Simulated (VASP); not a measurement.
# WS2 (Tungstenite): gap against volume and shear, part 4 of 4

Aim: follow the gap and pressure of WS2 (Tungstenite) through compression, expansion and shear. All runs use PBE. Left out of this account: 1 further run (fields: a reference on another mesh). The start is a cell from a database of measured crystal structures.

VASP 6.6.1; PBE; plane waves and PAW (W, S).

Still holding for the runs below: Spin-orbit coupling is off here; with elements this heavy it splits and shifts levels by tenths of an eV or more.

So far, least gap on mesh and path (eV): step 2 (bands, cell as listed) 0.996; step 3 (cell volume +4.0 %) 1.03; step 4 (cell volume +8.0 %) 1.06; step 5 (bands, sheared, principal strains -2.1, -0.2, +2.3 %) 1.11; step 6 (cell volume -4.0 %) 0.949.

## 7. Bands, volume times 0.92

The cell is scaled evenly once more. A prediction first. A parabola through the 4 pressures of evenly scaled cells so far, P = 3.72 -179.4 t +371 t² GPa with t = ln(V/V₁) and V₁ the volume at scale 1, gives 21.25 GPa at t = -0.0834. A straight line through the gaps, 0.991 +0.93 t eV, gives 0.91 eV.

Input file INCAR:

```
SYSTEM = WS2
PREC = Accurate
ENCUT = 400
EDIFF = 1E-06
NELM = 100
ISMEAR = -1
SIGMA = 0.05
LREAL = .FALSE.
ALGO = Normal
GGA = PE
NBANDS = 34
LASPH = .TRUE.
LORBIT = 11
LWAVE = .FALSE.
LCHARG = .FALSE.
KPAR = 4
```

Input file POSCAR:

```
WS2
1.0
    3.0667670868      0.0000000000      0.0000000000
   -1.5333835434      2.6558982047      0.0000000000
    0.0000000000      0.0000000000     11.9852121055
W S
2 4
Direct
    0.3333333333      0.6666666667      0.2500000000
    0.6666666667      0.3333333333      0.7500000000
    0.3333333333      0.6666666667      0.6225000000
    0.6666666667      0.3333333333      0.1225000000
    0.3333333333      0.6666666667      0.8775000000
    0.6666666667      0.3333333333      0.3775000000
```

Input file KPOINTS:

```
Automatic mesh
0
Gamma
9 9 2
0 0 0
```

Input file KPOINTS_OPT:

```
Line mode
16
Line-mode
Reciprocal
  0.00000000   0.00000000   0.00000000 GAMMA
  0.50000000   0.00000000   0.00000000 M

  0.50000000   0.00000000   0.00000000 M
  0.33333333   0.33333333   0.00000000 K

  0.33333333   0.33333333   0.00000000 K
  0.00000000   0.00000000   0.00000000 GAMMA

  0.00000000   0.00000000   0.00000000 GAMMA
  0.00000000   0.00000000   0.50000000 A

  0.00000000   0.00000000   0.50000000 A
  0.50000000   0.00000000   0.50000000 L

  0.50000000   0.00000000   0.50000000 L
  0.33333333   0.33333333   0.50000000 H

  0.33333333   0.33333333   0.50000000 H
  0.00000000   0.00000000   0.50000000 A

  0.50000000   0.00000000   0.50000000 L
  0.50000000   0.00000000   0.00000000 M

  0.33333333   0.33333333   0.00000000 K
  0.33333333   0.33333333   0.50000000 H
```

Potentials, in the order of the species: W and S (PBE family, release 64).

Started as:

```
$ mpirun -np 4 vasp_std
```

Log:

```text
[... set-up lines as in an earlier step ...]
 entering main loop
       N       E                     dE             d eps       ncg     rms          rms(c)
DAV:   1     0.143220767582E+03    0.14322E+03   -0.13568E+04  1632   0.770E+02
DAV:   2    -0.380209899618E+02   -0.18124E+03   -0.17072E+03  2028   0.203E+02
DAV:   3    -0.490242613063E+02   -0.11003E+02   -0.10855E+02  2112   0.487E+01
DAV:   4    -0.491767702284E+02   -0.15251E+00   -0.15232E+00  2160   0.638E+00
DAV:   5    -0.491793558649E+02   -0.25856E-02   -0.25848E-02  2154   0.807E-01    0.473E+01
DAV:   6    -0.470519159062E+02    0.21274E+01   -0.36217E+00  2402   0.998E+00    0.210E+01
DAV:   7    -0.467622149091E+02    0.28970E+00   -0.12761E+00  1970   0.648E+00    0.940E+00
DAV:   8    -0.466966883177E+02    0.65527E-01   -0.28211E-01  2200   0.295E+00    0.182E+00
DAV:   9    -0.466912330341E+02    0.54553E-02   -0.30768E-02  1932   0.891E-01    0.914E-01
DAV:  10    -0.466882389302E+02    0.29941E-02   -0.19405E-02  2230   0.629E-01    0.331E-01
DAV:  11    -0.466879623741E+02    0.27656E-03   -0.17655E-03  2066   0.211E-01    0.722E-02
DAV:  12    -0.466879808435E+02   -0.18469E-04   -0.76197E-05  2018   0.502E-02    0.382E-02
DAV:  13    -0.466879904340E+02   -0.95904E-05   -0.22835E-05  1884   0.218E-02    0.201E-02
DAV:  14    -0.466879895666E+02    0.86732E-06   -0.24190E-06  1990   0.708E-03
   1 F= -.46687990E+02 E0= -.46687989E+02  d E =-.170773E-05
 Start KPOINTS_OPT (optional k-point list driver)
k-point batch [1-24\144]
       N       E                     dE             ncg
DAV:   1     0.546332441190E+04   -0.13744E+05     1632
DAV:   2     0.119922554806E+04   -0.42641E+04     2040
DAV:   3     0.950188737011E+03   -0.24904E+03     2064
DAV:   4     0.946964788031E+03   -0.32239E+01     2046
DAV:   5     0.946911271902E+03   -0.53516E-01     2116
DAV:   6     0.946910074865E+03   -0.11970E-02     2142
DAV:   7     0.946910042551E+03   -0.32313E-04     2120
DAV:   8     0.946910041719E+03   -0.83264E-06     1494
[...]
k-point batch [121-144\144]
       N       E                     dE             ncg
DAV:   1     0.507556095426E+04   -0.26840E+05     1632
DAV:   2     0.102974720376E+04   -0.40458E+04     1962
DAV:   3     0.792643032118E+03   -0.23710E+03     2128
DAV:   4     0.789978547601E+03   -0.26645E+01     1968
DAV:   5     0.789938615128E+03   -0.39932E-01     2174
DAV:   6     0.789937832815E+03   -0.78231E-03     2032
DAV:   7     0.789937814368E+03   -0.18447E-04     2184
DAV:   8     0.789937813960E+03   -0.40862E-06     1424
```

Elapsed: 29 s, on 4 MPI ranks of Intel Xeon 6975P-C (Granite Rapids), shared host; peak memory 0.89 GiB; 1.8 min of CPU time.

From OUTCAR (step 7):

```text
   ENCUT  =  400.0 eV  29.40 Ry    5.42 a.u.   5.00  5.00 19.54*2*pi/ulx,y,z

   NELECT =      36.0000    total number of electrons

 E-fermi :   7.9399

 k-point     1 :       0.0000    0.0000    0.0000
  band No.  band energies     occupation
    ...
     14       5.0881      2.00000
     15       5.0881      2.00000
     16       5.9147      2.00000
     17       5.9502      2.00000
     18       7.4893      1.99976
     19       9.9373      0.00000
     20       9.9373      0.00000
     21       9.9430      0.00000
     22       9.9430      0.00000
     23      10.0858      0.00000
    ...

  Total       12.7736979     12.7736979     13.8688985      0.0000000     -0.0000000      0.0000000
  in kB      209.6473030    209.6473030    227.6221953      0.0000000     -0.0000000      0.0000000
  external PRESSURE =     215.6389338 kB  Pullay stress =       0.0000000 kB

 POSITION                                       TOTAL-FORCE (eV/Angst)
 -----------------------------------------------------------------------------------
     -0.00000      1.77060      2.99630        -0.000000      0.000000      0.000000
      1.53338      0.88530      8.98891         0.000000      0.000000      0.000000
     -0.00000      1.77060      7.46079        -0.000000     -0.000000     -1.778898
      1.53338      0.88530      1.46819         0.000000      0.000000     -1.778898
     -0.00000      1.77060     10.51702        -0.000000     -0.000000      1.778898
      1.53338      0.88530      4.52442         0.000000      0.000000      1.778898
 -----------------------------------------------------------------------------------
    total drift:                               -0.000000      0.000000     -0.000000

  FREE ENERGIE OF THE ION-ELECTRON SYSTEM (eV)
  ---------------------------------------------------
  free  energy   TOTEN  =       -46.6879895666 eV

  energy  without entropy=      -46.6879878589  energy(sigma->0) =      -46.68798871

[... 5 parts as in an earlier step ...]

[... 11 further parts left out ...]
```

This step gave:

- free energy (TOTEN): -46.69 eV
- Fermi energy: 7.940 eV
- pressure: 21.56 GPa
- least gap on mesh and path: 0.8903 eV
- least direct gap on mesh and path: 2.032 eV

The electronic bands at the labelled points (eV, zero at the valence-band top; v1 is the highest filled band, c1 the lowest empty one):

| point | v4 | v3 | v2 | v1 | c1 | c2 | c3 | c4 |
| --- | --- | --- | --- | --- | --- | --- | --- | --- |
| Γ | -2.40 | -1.57 | -1.54 | 0.00 | 2.45 | 2.45 | 2.45 | 2.45 |
| 0.47 of the way | -2.75 | -1.86 | -1.78 | -1.61 | 1.36 | 1.98 | 2.27 | 2.43 |
| M | -2.07 | -1.94 | -1.83 | -1.74 | 2.52 | 2.57 | 2.74 | 3.17 |
| 0.53 of the way | -3.25 | -2.79 | -1.40 | -1.09 | 2.04 | 2.16 | 2.58 | 3.16 |
| K | -3.12 | -3.12 | -0.94 | -0.67 | 1.36 | 1.36 | 1.91 | 3.41 |
| 0.47 of the way | -2.24 | -2.04 | -1.76 | -1.76 | 0.89 | 1.95 | 2.29 | 2.33 |
| Γ | -2.40 | -1.57 | -1.54 | 0.00 | 2.45 | 2.45 | 2.45 | 2.45 |
| 0.47 of the way | -2.41 | -2.31 | -0.92 | -0.08 | 2.45 | 2.45 | 2.45 | 2.45 |
| A | -2.43 | -2.43 | -0.38 | -0.38 | 2.44 | 2.44 | 2.44 | 2.44 |
| 0.47 of the way | -2.47 | -2.47 | -1.61 | -1.61 | 1.84 | 1.84 | 2.11 | 2.11 |
| L | -1.95 | -1.95 | -1.82 | -1.82 | 2.54 | 2.54 | 2.99 | 2.99 |
| 0.47 of the way | -3.09 | -3.09 | -1.29 | -1.29 | 2.22 | 2.22 | 3.00 | 3.00 |
| H | -3.34 | -3.34 | -0.82 | -0.82 | 1.36 | 1.36 | 2.55 | 2.55 |
| 0.53 of the way | -2.11 | -2.11 | -1.70 | -1.70 | 1.42 | 1.42 | 2.30 | 2.30 |
| A | -2.43 | -2.43 | -0.38 | -0.38 | 2.44 | 2.44 | 2.44 | 2.44 |
| jump to L | -1.95 | -1.95 | -1.82 | -1.82 | 2.54 | 2.54 | 2.99 | 2.99 |
| 0.53 of the way | -2.04 | -1.90 | -1.87 | -1.76 | 2.52 | 2.56 | 2.81 | 3.13 |
| M | -2.07 | -1.94 | -1.83 | -1.74 | 2.52 | 2.57 | 2.74 | 3.17 |
| jump to K | -3.12 | -3.12 | -0.94 | -0.67 | 1.36 | 1.36 | 1.91 | 3.41 |
| 0.53 of the way | -3.23 | -3.23 | -0.90 | -0.73 | 1.36 | 1.36 | 2.11 | 3.07 |
| H | -3.34 | -3.34 | -0.82 | -0.82 | 1.36 | 1.36 | 2.55 | 2.55 |

Of the projections kept (W, S), the largest for each band there; the rest of the weight can lie on other orbitals:

| point | v4 | v3 | v2 | v1 | c1 | c2 | c3 | c4 |
| --- | --- | --- | --- | --- | --- | --- | --- | --- |
| Γ | W 0.61 | S 0.89 | W 0.85 | W 0.70 | W 0.52 | W 0.52 | W 0.50 | W 0.50 |
| M | S 0.80 | W 0.68 | S 0.78 | W 0.74 | W 0.98 | W 0.97 | W 0.89 | W 0.90 |
| K | S 0.66 | S 0.66 | W 0.83 | W 0.79 | W 0.95 | W 0.95 | W 0.83 | W 0.75 |
| Γ | W 0.61 | S 0.89 | W 0.85 | W 0.70 | W 0.52 | W 0.52 | W 0.50 | W 0.50 |
| A | W 0.61 | W 0.61 | W 0.64 | W 0.64 | W 0.51 | W 0.51 | W 0.51 | W 0.51 |
| L | S 0.79 | S 0.79 | W 0.71 | W 0.71 | W 0.98 | W 0.98 | W 0.89 | W 0.89 |

Force by atom:

| atom | x (eV/Å) | y (eV/Å) | z (eV/Å) | size |
| --- | --- | --- | --- | --- |
| W1 | 0.00 | 0.00 | 0.00 | 0.00 |
| W2 | 0.00 | 0.00 | 0.00 | 0.00 |
| S3 | 0.00 | 0.00 | -1.78 | 1.78 |
| S4 | 0.00 | 0.00 | -1.78 | 1.78 |
| S5 | 0.00 | 0.00 | 1.78 | 1.78 |
| S6 | 0.00 | 0.00 | 1.78 | 1.78 |

The gap is 0.89 eV, indirect, from Γ to a point between the labelled ones. That is -0.11 eV from the cell as listed. The pressure is 21.56 GPa. The parabola predicted 21.25 GPa, -0.31 GPa off. The line predicted a gap of 0.91 eV, +0.02 eV off.

## 8. Bands, atoms displaced by up to 0.14 Å

The atoms are moved off their sites at random, as a crude picture of disorder.

INCAR is that of step 7.

Input file POSCAR:

```
WS2
1.0
    3.1532000000      0.0000000000      0.0000000000
   -1.5766000000      2.7307513032      0.0000000000
    0.0000000000      0.0000000000     12.3230000000
W S
2 4
Direct
    0.3798290000      0.6880200000      0.2444960000
    0.6554250000      0.3578020000      0.7477610000
    0.3523800000      0.6803620000      0.6219260000
    0.6967520000      0.3647580000      0.1296680000
    0.3439080000      0.6848980000      0.8855610000
    0.6565810000      0.3194540000      0.3789200000
```

KPOINTS is that of step 7.

KPOINTS_OPT is that of step 7.

Started as:

```
$ mpirun -np 4 vasp_std
```

Log:

```text
[... set-up lines as in an earlier step ...]
 entering main loop
       N       E                     dE             d eps       ncg     rms          rms(c)
DAV:   1     0.137042785419E+03    0.13704E+03   -0.13493E+04  5584   0.762E+02
DAV:   2    -0.384662338735E+02   -0.17551E+03   -0.16529E+03  6798   0.197E+02
DAV:   3    -0.493452736529E+02   -0.10879E+02   -0.10728E+02  7332   0.480E+01
DAV:   4    -0.494958321986E+02   -0.15056E+00   -0.15036E+00  7176   0.631E+00
DAV:   5    -0.494985776226E+02   -0.27454E-02   -0.27447E-02  7422   0.840E-01    0.404E+01
DAV:   6    -0.471017847826E+02    0.23968E+01   -0.47527E+00  7894   0.119E+01    0.171E+01
DAV:   7    -0.468513462527E+02    0.25044E+00   -0.20723E+00  6776   0.852E+00    0.978E+00
DAV:   8    -0.466616148452E+02    0.18973E+00   -0.36864E-01  7334   0.374E+00    0.173E+00
DAV:   9    -0.466611571758E+02    0.45767E-03   -0.66962E-02  6892   0.125E+00    0.804E-01
DAV:  10    -0.466584720600E+02    0.26851E-02   -0.12131E-02  7100   0.500E-01    0.292E-01
DAV:  11    -0.466582118734E+02    0.26019E-03   -0.12806E-03  7434   0.168E-01    0.170E-01
DAV:  12    -0.466581835798E+02    0.28294E-04   -0.24815E-04  6626   0.733E-02    0.126E-01
DAV:  13    -0.466582144416E+02   -0.30862E-04   -0.10700E-04  6972   0.469E-02    0.336E-02
DAV:  14    -0.466582105464E+02    0.38953E-05   -0.87768E-06  7044   0.147E-02    0.210E-02
DAV:  15    -0.466582111642E+02   -0.61778E-06   -0.22654E-06  6378   0.721E-03
   1 F= -.46658211E+02 E0= -.46658206E+02  d E =-.101667E-04
 Start KPOINTS_OPT (optional k-point list driver)
k-point batch [1-82\144]
       N       E                     dE             ncg
DAV:   1     0.168806224246E+05   -0.35054E+05     5576
DAV:   2     0.229352212484E+04   -0.14587E+05     7074
DAV:   3     0.139436193384E+04   -0.89916E+03     7078
DAV:   4     0.138168270973E+04   -0.12679E+02     7192
DAV:   5     0.138145414335E+04   -0.22857E+00     7230
DAV:   6     0.138144836470E+04   -0.57787E-02     7412
DAV:   7     0.138144819646E+04   -0.16824E-03     7244
DAV:   8     0.138144819136E+04   -0.51051E-05     5194
DAV:   9     0.138144819073E+04   -0.62252E-06     5010
k-point batch [83-144\144]
       N       E                     dE             ncg
DAV:   1     0.231344392773E+05   -0.57838E+05     4224
DAV:   2     0.127877556656E+05   -0.10347E+05     5150
DAV:   3     0.121619915974E+05   -0.62576E+03     5376
DAV:   4     0.121540712794E+05   -0.79203E+01     5344
DAV:   5     0.121539420008E+05   -0.12928E+00     5480
DAV:   6     0.121539392216E+05   -0.27793E-02     5382
DAV:   7     0.121539391483E+05   -0.73278E-04     5444
DAV:   8     0.121539391464E+05   -0.18927E-05     3742
DAV:   9     0.121539391461E+05   -0.26000E-06     3510
```

Elapsed: 53 s, on 4 MPI ranks; peak memory 1.6 GiB.

OUTCAR, selected parts (step 8):

```text
   NELECT =      36.0000    total number of electrons

 E-fermi :   6.8402

 k-point     1 :       0.0000    0.0000    0.0000
  band No.  band energies     occupation
    ...
     14       4.4360      2.00000
     15       4.7422      2.00000
     16       4.9920      2.00000
     17       5.5406      2.00000
     18       6.4847      1.99837
     19       7.9007      0.00000
     20       8.2117      0.00000
     21       8.3699      0.00000
     22       8.5575      0.00000
     23       8.9571      0.00000
    ...

  Total        3.5853667      3.1382460      2.9982570     -1.4007712      1.4811399      0.8094713
  in kB       54.1369832     47.3857159     45.2719623    -21.1508431     22.3643631     12.2225522
  external PRESSURE =      48.9315538 kB  Pullay stress =       0.0000000 kB

 POSITION                                       TOTAL-FORCE (eV/Angst)
 -----------------------------------------------------------------------------------
      0.11294      1.87881      3.01292        -2.120213     -0.422462      4.129003
      1.50258      0.97707      9.21466         1.929043     -0.520343      2.255088
      0.03847      1.85790      7.66399        -1.283469      0.381639     -0.399688
      1.62192      0.99606      1.59790         1.149498     -0.397004     -3.322017
      0.00460      1.87029     10.91277        -0.622373      0.132913     -1.858685
      1.56668      0.87235      4.66943         0.947514      0.825257     -0.803701
 -----------------------------------------------------------------------------------
    total drift:                                0.000075      0.000031      0.000131

  FREE ENERGIE OF THE ION-ELECTRON SYSTEM (eV)
  ---------------------------------------------------
  free  energy   TOTEN  =       -46.6582111642 eV

  energy  without entropy=      -46.6582009975  energy(sigma->0) =      -46.65820608

[... 5 parts as in an earlier step ...]

[... 12 further parts left out ...]
```

This step gave:

| Quantity | Value |
| --- | --- |
| SCF cycles | 15 |
| irreducible k-points | 82 |
| symmetry operations | 1 |
| free energy (TOTEN) | -46.66 eV |
| Fermi energy | 6.840 eV |
| pressure | 4.893 GPa |
| least gap on mesh and path | 0.7052 eV |
| least direct gap on mesh and path | 1.416 eV |
| least direct gap at k | 0, 0, 0 |

The electronic bands at the labelled points (eV, zero at the valence-band top; v1 is the highest filled band, c1 the lowest empty one):

| point | v4 | v3 | v2 | v1 | c1 | c2 | c3 | c4 |
| --- | --- | --- | --- | --- | --- | --- | --- | --- |
| Γ | -1.74 | -1.49 | -0.94 | 0.00 | 1.42 | 1.73 | 1.89 | 2.07 |
| 0.47 of the way | -2.30 | -2.00 | -1.36 | -1.19 | 1.06 | 1.58 | 1.65 | 1.87 |
| M | -2.10 | -1.85 | -1.53 | -1.29 | 2.16 | 2.28 | 2.36 | 2.68 |
| 0.47 of the way | -2.98 | -2.53 | -1.26 | -0.93 | 1.76 | 2.04 | 2.57 | 2.78 |
| K | -3.09 | -2.94 | -0.89 | -0.60 | 0.98 | 1.41 | 1.92 | 2.94 |
| 0.47 of the way | -2.37 | -2.21 | -1.35 | -1.26 | 0.71 | 1.51 | 2.00 | 2.18 |
| Γ | -1.74 | -1.49 | -0.94 | 0.00 | 1.42 | 1.73 | 1.89 | 2.07 |
| 0.47 of the way | -1.81 | -1.50 | -0.73 | -0.04 | 1.42 | 1.73 | 1.90 | 2.06 |
| A | -1.83 | -1.50 | -0.50 | -0.12 | 1.42 | 1.73 | 1.92 | 2.04 |
| 0.47 of the way | -2.45 | -2.25 | -1.31 | -1.19 | 1.29 | 1.45 | 1.71 | 1.75 |
| L | -2.07 | -1.88 | -1.50 | -1.31 | 2.16 | 2.34 | 2.45 | 2.56 |
| 0.47 of the way | -2.90 | -2.71 | -1.17 | -0.98 | 1.79 | 2.02 | 2.61 | 2.77 |
| H | -3.26 | -3.12 | -0.86 | -0.65 | 0.98 | 1.41 | 2.30 | 2.61 |
| 0.47 of the way | -2.41 | -2.30 | -1.35 | -1.27 | 1.05 | 1.15 | 2.06 | 2.21 |
| A | -1.83 | -1.50 | -0.50 | -0.12 | 1.42 | 1.73 | 1.92 | 2.04 |
| jump to L | -2.07 | -1.88 | -1.50 | -1.31 | 2.16 | 2.34 | 2.45 | 2.56 |
| 0.53 of the way | -2.09 | -1.86 | -1.52 | -1.29 | 2.16 | 2.32 | 2.37 | 2.64 |
| M | -2.10 | -1.85 | -1.53 | -1.29 | 2.16 | 2.28 | 2.36 | 2.68 |
| jump to K | -3.09 | -2.94 | -0.89 | -0.60 | 0.98 | 1.41 | 1.92 | 2.94 |
| 0.47 of the way | -3.14 | -3.02 | -0.88 | -0.62 | 0.98 | 1.41 | 2.04 | 2.92 |
| H | -3.26 | -3.12 | -0.86 | -0.65 | 0.98 | 1.41 | 2.30 | 2.61 |

Of the projections kept (W, S), the largest for each band there; the rest of the weight can lie on other orbitals:

| point | v4 | v3 | v2 | v1 | c1 | c2 | c3 | c4 |
| --- | --- | --- | --- | --- | --- | --- | --- | --- |
| Γ | W 0.56 | W 0.60 | W 0.59 | W 0.72 | S 0.53 | W 0.54 | S 0.59 | S 0.57 |
| M | S 0.75 | S 0.62 | W 0.67 | W 0.60 | W 0.96 | W 0.87 | W 0.96 | W 0.87 |
| K | S 0.64 | S 0.66 | W 0.83 | W 0.81 | W 0.96 | W 0.95 | W 0.82 | W 0.78 |
| Γ | W 0.56 | W 0.60 | W 0.59 | W 0.72 | S 0.53 | W 0.54 | S 0.59 | S 0.57 |
| A | W 0.62 | W 0.59 | W 0.68 | W 0.68 | S 0.53 | W 0.54 | S 0.60 | S 0.57 |
| L | S 0.75 | S 0.63 | W 0.72 | W 0.57 | W 0.96 | W 0.97 | W 0.84 | W 0.85 |

Force by atom:

| atom | x (eV/Å) | y (eV/Å) | z (eV/Å) | size |
| --- | --- | --- | --- | --- |
| W1 | -2.12 | -0.42 | 4.13 | 4.66 |
| W2 | 1.93 | -0.52 | 2.26 | 3.01 |
| S3 | -1.28 | 0.38 | -0.40 | 1.40 |
| S4 | 1.15 | -0.40 | -3.32 | 3.54 |
| S5 | -0.62 | 0.13 | -1.86 | 1.96 |
| S6 | 0.95 | 0.83 | -0.80 | 1.49 |

The gap is 0.71 eV, indirect, from Γ to a point between the labelled ones. That is -0.29 eV from the cell as listed. The pressure is 4.89 GPa, and the symmetry operations fall from 24 to 1.

## 9. The runs together

```
                                         cell   mesh  pressure (GPa)  gap (eV)  direct gap (eV)
                               cell as listed  9×9×2            3.70     0.996            1.832
                            volume times 1.04  9×9×2           -2.73     1.032            1.741
                            volume times 1.08  9×9×2           -7.90     1.058            1.657
sheared, principal strains -2.1, -0.2, +2.3 %  9×9×2            3.88     1.106            1.849
                            volume times 0.96  9×9×2           11.66     0.949            1.929
                            volume times 0.92  9×9×2           21.56     0.890            2.032
              atoms displaced by up to 0.14 Å  9×9×2            4.89     0.705            1.416
```

## 10. Outcome

| Quantity | Value |
| --- | --- |
| gap, cell as listed | 0.996 eV |
| gap, volume times 1.04 | 1.032 eV |
| gap, volume times 1.08 | 1.058 eV |
| gap, sheared, principal strains -2.1, -0.2, +2.3 % | 1.106 eV |
| gap, volume times 0.96 | 0.949 eV |
| gap, volume times 0.92 | 0.890 eV |
| gap, atoms displaced by up to 0.14 Å | 0.705 eV |
| bulk modulus at the listed volume, shape and positions held | 181 GPa |
| volume deformation potential of the gap | 1.03 eV |

**Reading.** At the listed volume the gap of WS2 (Tungstenite) changes by +1.03 eV per unit of ln V, its volume deformation potential under even scaling. A real pressure also changes the shape of this cell, so no pressure coefficient follows. The slope of pressure against ln V at the listed volume gives a bulk modulus of 181 GPa at fixed shape and positions, an upper bound since the atoms bear forces. With sheared, principal strains -2.1, -0.2, +2.3 %, the gap on the common mesh moves by -0.00 eV. With atoms displaced by up to 0.14 Å, the least gap on mesh and path moves by -0.29 eV. A cell with a path of its own may have its gap from unlike samples: sheared, principal strains -2.1, -0.2, +2.3 %. The atoms were not relaxed in the changed cells. Spin-orbit coupling is left out, and with elements this heavy it would split and shift bands near the edges, and it can change the kind of a small gap.

[Lines on the potential files, build, host, timing and source positions are cut from VASP's logs without a mark.]

[Logs are printed without paths, hosts, clocks, repeated set-up lines and the standing remarks that a program may print on its own settings, such as how far it seeks lower states.]

[Hosts, paths, dates, database ids (printed as entryN), source tags and the programs' standing remarks are cut or masked in the printed files.]

[A measured line is paired with the nearest computed mode of its activity, which favours agreement.]

[In band tables of VASP the shares of atoms and orbitals are scaled to a sum of 1 inside the atoms' spheres.]
